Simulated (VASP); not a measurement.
# CdS (P6_3mc) in VASP: further runs

CdS is run at these levels: LDA; tasks: relaxation of the atoms.

Everything below comes from runs of VASP 6.6.1. Logs are shortened: lines on timing, memory, paths and dates and some standing lists are left out, and cuts for length are marked.

### Step 1. The cell of the first run

The structure is hexagonal, space group P6_3mc (No. 186). The conventional cell has a = 4.150 Å, b = 4.150 Å, c = 6.771 Å, α = 90.00°, β = 90.00°, γ = 120.00°. Cd (site symmetry 3m) has 4 S at 2.54 to 2.55 Å within 3.3 Å. Within 3.3 Å of S (site symmetry 3m) lie 4 Cd at 2.54 to 2.55 Å.

### Step 2. Relaxation of the atoms, LDA (strain zz of +0.005)

Input file INCAR:

```
ALGO = Normal
EDIFF = 1E-6
EDIFFG = -0.002
ENCUT = 520
IBRION = 2
ISIF = 2
ISMEAR = 0
LASPH = T
LCHARG = F
LREAL = F
LWAVE = F
NELM = 100
NSW = 50
PREC = Accurate
SIGMA = 0.01
```

Input file KPOINTS:

```
k-points
0
Gamma
  6 6 4
```

Input file POSCAR:

```
CdS
1.0
    4.1499997542      0.0000000000      0.0000000000
   -2.0749998771      3.5940052129      0.0000000000
    0.0000000000      0.0000000000      6.7706850000
Cd S
2 2
Direct
    0.3333333333      0.6666666667     -0.0010099731
    0.6666666667      0.3333333333      0.4989900269
    0.3333333333      0.6666666667      0.3760099731
    0.6666666667      0.3333333333      0.8760099731
```

Potentials or basis: VASP PAW LDA potentials, release 64 (Cd, S).

On the command line:

```console
$ cat potpaw_LDA.64/Cd/POTCAR potpaw_LDA.64/S/POTCAR > POTCAR
$ mpirun -np 1 vasp_std > vasp.out
```

OUTCAR:

```text
EDIFF = 1E-6
   EDIFFG = -0.002
   ENCUT = 520
   IBRION = 2
   ISIF = 2
   ISMEAR = 0
   LASPH = T
   LREAL = F
   NELM = 100
   NSW = 50
   PREC = Accurate

 ion  position               nearest neighbor table
   1  0.333  0.667  0.999-   4 2.54   4 2.54   4 2.54   3 2.55
   2  0.667  0.333  0.499-   3 2.54   3 2.54   3 2.54   4 2.55
   3  0.333  0.667  0.376-   2 2.54   2 2.54   2 2.54   1 2.55
   4  0.667  0.333  0.876-   1 2.54   1 2.54   1 2.54   2 2.55

  LATTYP: Found a hexagonal cell.
 ALAT       =     4.1499997542
 C/A-ratio  =     1.6314904581

  Lattice vectors:

 A1 = (   4.1499997542,   0.0000000000,   0.0000000000)
 A2 = (  -2.0749998771,   3.5940052129,   0.0000000000)
 A3 = (   0.0000000000,   0.0000000000,   6.7706850000)

Analysis of symmetry for initial positions (statically):
=====================================================================
 Subroutine PRICEL returns:
 Original cell was already a primitive cell.

 Routine SETGRP: Setting up the symmetry group for a
 hexagonal supercell.

 Subroutine GETGRP returns: Found 12 space group operations
 (whereof  6 operations were pure point group operations)
 out of a pool of 24 trial point group operations.

The static configuration has the point symmetry C_3v.
 The point group associated with its full space group is C_6v.

Analysis of symmetry for dynamics (positions and initial velocities):
=====================================================================
 Subroutine PRICEL returns:
 Original cell was already a primitive cell.

 Routine SETGRP: Setting up the symmetry group for a
 hexagonal supercell.

 Subroutine GETGRP returns: Found 12 space group operations
 (whereof  6 operations were pure point group operations)
 out of a pool of 24 trial point group operations.

The dynamic configuration has the point symmetry C_3v.
 The point group associated with its full space group is C_6v.

 Subroutine INISYM returns: Found 12 space group operations
 (whereof  6 operations are pure point group operations),
 and found     1 'primitive' translations

----------------------------------------------------------------------------------------

                                     Primitive cell

  volume of cell :     100.9856

  direct lattice vectors                    reciprocal lattice vectors
     4.149999754  0.000000000  0.000000000     0.240963870  0.139120555  0.000000000
    -2.074999877  3.594005213  0.000000000     0.000000000  0.278241110  0.000000000
     0.000000000  0.000000000  6.770685000     0.000000000  0.000000000  0.147695543

  length of vectors
     4.149999754  4.149999754  6.770685000     0.278241110  0.278241110  0.147695543

  position of ions in fractional coordinates (direct lattice)
     0.333333333  0.666666667  0.998990027
     0.666666667  0.333333333  0.498990027
     0.333333333  0.666666667  0.376009973
     0.666666667  0.333333333  0.876009973

  ion indices of the primitive-cell ions
   primitive index   ion index
                 1           1
                 2           2
                 3           3
                 4           4

----------------------------------------------------------------------------------------

 KPOINTS: k-points

Automatic generation of k-mesh.
 Grid dimensions read from file:
 generate k-points for:    6    6    4

 Generating k-lattice:

  Cartesian coordinates                     Fractional coordinates (reciprocal lattice)
     0.040160645  0.023186759  0.000000000     0.166666667  0.000000000  0.000000000
     0.000000000  0.046373518  0.000000000     0.000000000  0.166666667  0.000000000
     0.000000000  0.000000000  0.036923886     0.000000000  0.000000000  0.250000000

  Length of vectors
     0.046373518  0.046373518  0.036923886

  Shift w.r.t. Gamma in fractional coordinates (k-lattice)
     0.000000000  0.000000000  0.000000000

 Subroutine IBZKPT returns following result:
 ===========================================

 Found     21 irreducible k-points:

 Following reciprocal coordinates:
            Coordinates               Weight
  0.000000  0.000000  0.000000      1.000000
  0.166667 -0.000000  0.000000      6.000000
  0.333333 -0.000000  0.000000      6.000000
  0.500000 -0.000000  0.000000      3.000000
  0.166667  0.166667  0.000000      6.000000
  0.333333  0.166667  0.000000     12.000000
[... 13 lines left out ...]
  0.333333  0.166667  0.500000     12.000000
  0.333333  0.333333  0.500000      2.000000
   k-points           NKPTS =     21   k-points in BZ     NKDIM =     21   number of bands    NBANDS=     22
   number of dos      NEDOS =    301   number of ions     NIONS =      4
   total plane-waves  NPLWV =  51200
   dimension x,y,z NGX =    32 NGY =   32 NGZ =   50
   dimension x,y,z NGXF=    64 NGYF=   64 NGZF=  100
   ions per type =               2   2
   NGX,Y,Z   is equivalent  to a cutoff of  12.82, 12.82, 12.28 a.u.
   NGXF,Y,Z  is equivalent  to a cutoff of  25.64, 25.64, 24.55 a.u.
 SYSTEM =  unknown system
   PREC   = accura    normal or accurate (medium, high low for compatibility)
   ISTART =      0    job   : 0-new  1-cont  2-samecut
   ICHARG =      2    charge: 1-file 2-atom 10-const
   ISPIN  =      1    spin polarized calculation?
   LNONCOLLINEAR =      F non collinear calculations
   LSORBIT =      F    spin-orbit coupling
   LASPH  =      T    aspherical Exc in radial PAW
   ENCUT  =  520.0 eV  38.22 Ry    6.18 a.u.   7.72  7.72 12.59*2*pi/ulx,y,z
   NELM   =    100;   NELMIN=  2; NELMDL= -5     # of ELM steps
   EDIFF  = 0.1E-05   stopping-criterion for ELM
   LREAL  =      F    real-space projection
   EDIFFG = -.2E-02   stopping-criterion for IOM
   NSW    =     50    number of steps for IOM
   IBRION =      2    ionic relax: 0-MD 1-quasi-New 2-CG
   NFREE  =      1    steps in history (QN), initial steepest desc. (CG)
   ISIF   =      2    stress and relaxation
   ISYM   =      2    0-nonsym 1-usesym 2-fastsym
   POTIM  = 0.5000    time-step for ionic-motion
   TEBEG  =    0.0;   TEEND  =   0.0 temperature during run
   PSTRESS=    0.0 pullay stress
   NELECT =      36.0000    total number of electrons
   NUPDOWN=      -1.0000    fix difference up-down
   EMIN   =  10.00;   EMAX   =-10.00  energy-range for DOS
   EFERMI =   0.00;   METHOD = LEGACY
   ISMEAR =     0;   SIGMA  =   0.01  broadening in eV -4-tet -1-fermi 0-gaus
   EFERMI_NEDOS =   21; number of points for ismear=-14 and -15
   IALGO  =     38    algorithm
   IMIX   =      4    mixing-type and parameters
     AMIX     =   0.40;   BMIX     =  1.00
     AMIX_MAG =   1.60;   BMIX_MAG =  1.00
  volume/ion in A,a.u.               =      25.25       170.37
  Fermi-wavevector in a.u.,A,eV,Ry     =   1.160796  2.193586 18.333131  1.347447
  Thomas-Fermi vector in A             =   2.297375
   LORBIT       =      0    0 simple, 1 ext, 2 COOP (PROOUT), +10 PAW based schemes
   GGA     = CA    functional components
   LHFCALC =     F    Hartree Fock is set to
   AEXX    =    0.0000 exact exchange contribution
   IVDW    =     0    specifies the selected vdW correction
   LEPSILON=     F    determine dielectric tensor
   LRPA    =     F    only Hartree local field effects (RPA)
 conjugate gradient relaxation of ions
 non-spin polarized calculation
 Gauss-broadening in eV      SIGMA  =   0.01
  energy-cutoff  :      520.00
  volume of cell :      100.99
 maximum number of plane-waves:      2760
 NGX is ok and might be reduce to    32
   NGX = 15   NGY = 15   NGZ = 25

--------------------------------------- Ionic step        1  -------------------------------------------

 number of electron      35.9999996 magnetization

 Free energy of the ion-electron system (eV)
  ---------------------------------------------------
  ext. energy  EPLUGINS =         0.00000000
  ---------------------------------------------------
  free energy    TOTEN  =       -14.77032458 eV

  energy without entropy =      -14.77032458  energy(sigma->0) =      -14.77032458

------------------------ aborting loop because EDIFF is reached ----------------------------------------

  FORCE on cell =-STRESS in cart. coord.  units (eV):
  Direction    XX          YY          ZZ          XY          YZ          ZX
  --------------------------------------------------------------------------------------
  -------------------------------------------------------------------------------------
  Total       -1.7780557     -1.7780557     -1.9890522      0.0000000      0.0000000      0.0000000
  in kB      -28.2095765    -28.2095765    -31.5571207      0.0000000      0.0000000      0.0000000
  external PRESSURE =     -29.3254245 kB  Pullay stress =       0.0000000 kB

 VOLUME and BASIS-vectors are now :
 -----------------------------------------------------------------------------
  energy-cutoff  :      520.00
  volume of cell :      100.99
      direct lattice vectors                 reciprocal lattice vectors
     4.149999754  0.000000000  0.000000000     0.240963870  0.139120555  0.000000000
    -2.074999877  3.594005213  0.000000000     0.000000000  0.278241110  0.000000000
     0.000000000  0.000000000  6.770685000     0.000000000  0.000000000  0.147695543
[... 39 lines left out ...]
 POSITION                                       TOTAL-FORCE (eV/Angst)
 -----------------------------------------------------------------------------------
     -0.00000      2.39600      6.76537        -0.000000      0.000000      0.018310
      2.07500      1.19800      3.38003         0.000000     -0.000000      0.018310
     -0.00000      2.39600      2.54432        -0.000000      0.000000     -0.018310
      2.07500      1.19800      5.92967         0.000000      0.000000     -0.018310
 -----------------------------------------------------------------------------------
    total drift:                               -0.000000     -0.000000      0.000871

  FREE ENERGIE OF THE ION-ELECTRON SYSTEM (eV)
  ---------------------------------------------------
  free  energy   TOTEN  =       -14.7704774604 eV

  energy  without entropy=      -14.7704774604  energy(sigma->0) =      -14.77047746

--------------------------------------- Ionic step        3  -------------------------------------------

 number of electron      35.9999995 magnetization

 Free energy of the ion-electron system (eV)
  ---------------------------------------------------
  ext. energy  EPLUGINS =         0.00000000
  ---------------------------------------------------
  free energy    TOTEN  =       -14.77055663 eV

  energy without entropy =      -14.77055663  energy(sigma->0) =      -14.77055663

 E-fermi :   1.0570     XC(G=0):  -9.5007

 val. band max:        0.9789389206   @ k =   0.0000   0.0000   0.0000
 cond. band min:       1.9003952327   @ k =   0.0000   0.0000   0.0000
 fundamental gap:      0.9214563121
 Fermi energy:         1.0569953251

 k-point     1 :       0.0000    0.0000    0.0000
  band No.  band energies     occupation
      1     -11.2768      2.00000
      2     -10.8454      2.00000
      3      -6.7218      2.00000
      4      -6.7127      2.00000
      5      -6.7127      2.00000
      6      -6.6318      2.00000
[... 14 lines left out ...]
     21       7.2786      0.00000
     22       7.2786      0.00000
[... 520 lines left out ...]
 POSITION                                       TOTAL-FORCE (eV/Angst)
 -----------------------------------------------------------------------------------
     -0.00000      2.39600      6.76747        -0.000000      0.000000     -0.000190
      2.07500      1.19800      3.38213         0.000000      0.000000     -0.000190
     -0.00000      2.39600      2.54222        -0.000000      0.000000      0.000190
      2.07500      1.19800      5.92756         0.000000     -0.000000      0.000190
 -----------------------------------------------------------------------------------
    total drift:                               -0.000000     -0.000000      0.000292

  FREE ENERGIE OF THE ION-ELECTRON SYSTEM (eV)
  ---------------------------------------------------
  free  energy   TOTEN  =       -14.7705566348 eV

  energy  without entropy=      -14.7705566348  energy(sigma->0) =      -14.77055663

 reached required accuracy - stopping structural energy minimisation
```

Run time: 57 s. Hardware: 1 thread of Intel Xeon Platinum 8259CL at 2.50GHz (Skylake/Cascade Lake), shared host; peak memory 0.2 GiB.

Results:

- Free energy: -14.7706 eV
- Energy gained by relaxing: 0.1 meV/atom
- Ionic steps: 3
- Pressure after relaxing: -2.9 GPa
- Band gap on the k mesh: 0.92 eV

The path:
```tsv
step	energy change (eV)	largest force (eV/Å)	pressure (GPa)
1	0.0000	0.0315	-2.93
2	-0.0002	0.0183	-2.95
3	-0.0002	0.0002	-2.95
```

Final structure:
```
CELL_PARAMETERS angstrom
4.15000 0.00000 0.00000
-2.07500 3.59401 0.00000
0.00000 0.00000 6.77069
ATOMIC_POSITIONS crystal
Cd 0.33333 0.66667 0.99953
Cd 0.66667 0.33333 0.49953
S 0.33333 0.66667 0.37547
S 0.66667 0.33333 0.87547
```

Caveat: the cell differs from its parent crystal (strain zz of +0.005).

### Step 3. Relaxation of the atoms, LDA (strain hydro of +0.005)

Input file INCAR:

```
ALGO     = Normal         # electronic algorithm
EDIFF    = 1E-7           # SCF threshold, eV
EDIFFG   = -0.002         # ionic threshold
ENCUT    = 520            # plane-wave cutoff, eV
IBRION   = 2              # ionic algorithm
ISIF     = 2              # what is computed and relaxed
ISMEAR   = 0              # smearing method
LASPH    = True           # aspherical terms in the spheres
LCHARG   = False          # write CHGCAR
LREAL    = False          # projectors in reciprocal space
LWAVE    = False          # write WAVECAR
NELM     = 100            # most SCF steps
NSW      = 50             # ionic steps
PREC     = Accurate       # precision mode
SIGMA    = 0.01           # smearing width, eV
```

KPOINTS is that of step 2.

POSCAR, as its differences from that of step 2:

```diff
@@ -2,4 +2,4 @@
 1.0
-    4.1499997542      0.0000000000      0.0000000000
-   -2.0749998771      3.5940052129      0.0000000000
+    4.1707497530      0.0000000000      0.0000000000
+   -2.0853748765      3.6119752389      0.0000000000
     0.0000000000      0.0000000000      6.7706850000
```

Potentials or basis: VASP PAW LDA potentials, release 64 (Cd, S).

On the command line:

```console
$ cat potpaw_LDA.64/Cd/POTCAR potpaw_LDA.64/S/POTCAR > POTCAR
$ mpirun -np 1 vasp_std > vasp.out
```

Wall time 35 s (1 thread of Intel Xeon Platinum 8259CL at 2.50GHz (Skylake/Cascade Lake), shared host); peak memory 0.19 GiB.

The run converged. Its results:

- Free energy: -14.7504 eV
- Pressure after relaxing: -3.5 GPa
- Band gap on the k mesh: 0.91 eV

Stress tensor (GPa, compression positive):
```
-3.52  0.00  0.00
 0.00 -3.52  0.00
 0.00  0.00 -3.38
```

Final structure:
```
Cd S
1.0
     4.17075    0.00000    0.00000
    -2.08537    3.61198    0.00000
     0.00000    0.00000    6.77069
Cd S
2 2
Direct
  0.33333 0.66667 0.99899
  0.66667 0.33333 0.49899
  0.33333 0.66667 0.37601
  0.66667 0.33333 0.87601
```

Levels at points of the mesh, in eV from the valence-band top:
```tsv
k point	band 16	band 17	band 18	band 19	band 20	band 21
(0.00, 0.00, 0.00)	-0.04	0.00	0.00	0.91	2.52	6.28
(0.50, 0.00, 0.00)	-1.84	-1.28	-0.74	3.48	3.66	4.92
(0.00, 0.00, 0.50)	-0.39	-0.39	-0.39	2.59	2.59	5.95
(0.50, 0.00, 0.50)	-1.32	-1.30	-1.30	3.25	3.25	5.18
```

Caveat: the cell differs from its parent crystal (strain hydro of +0.005).
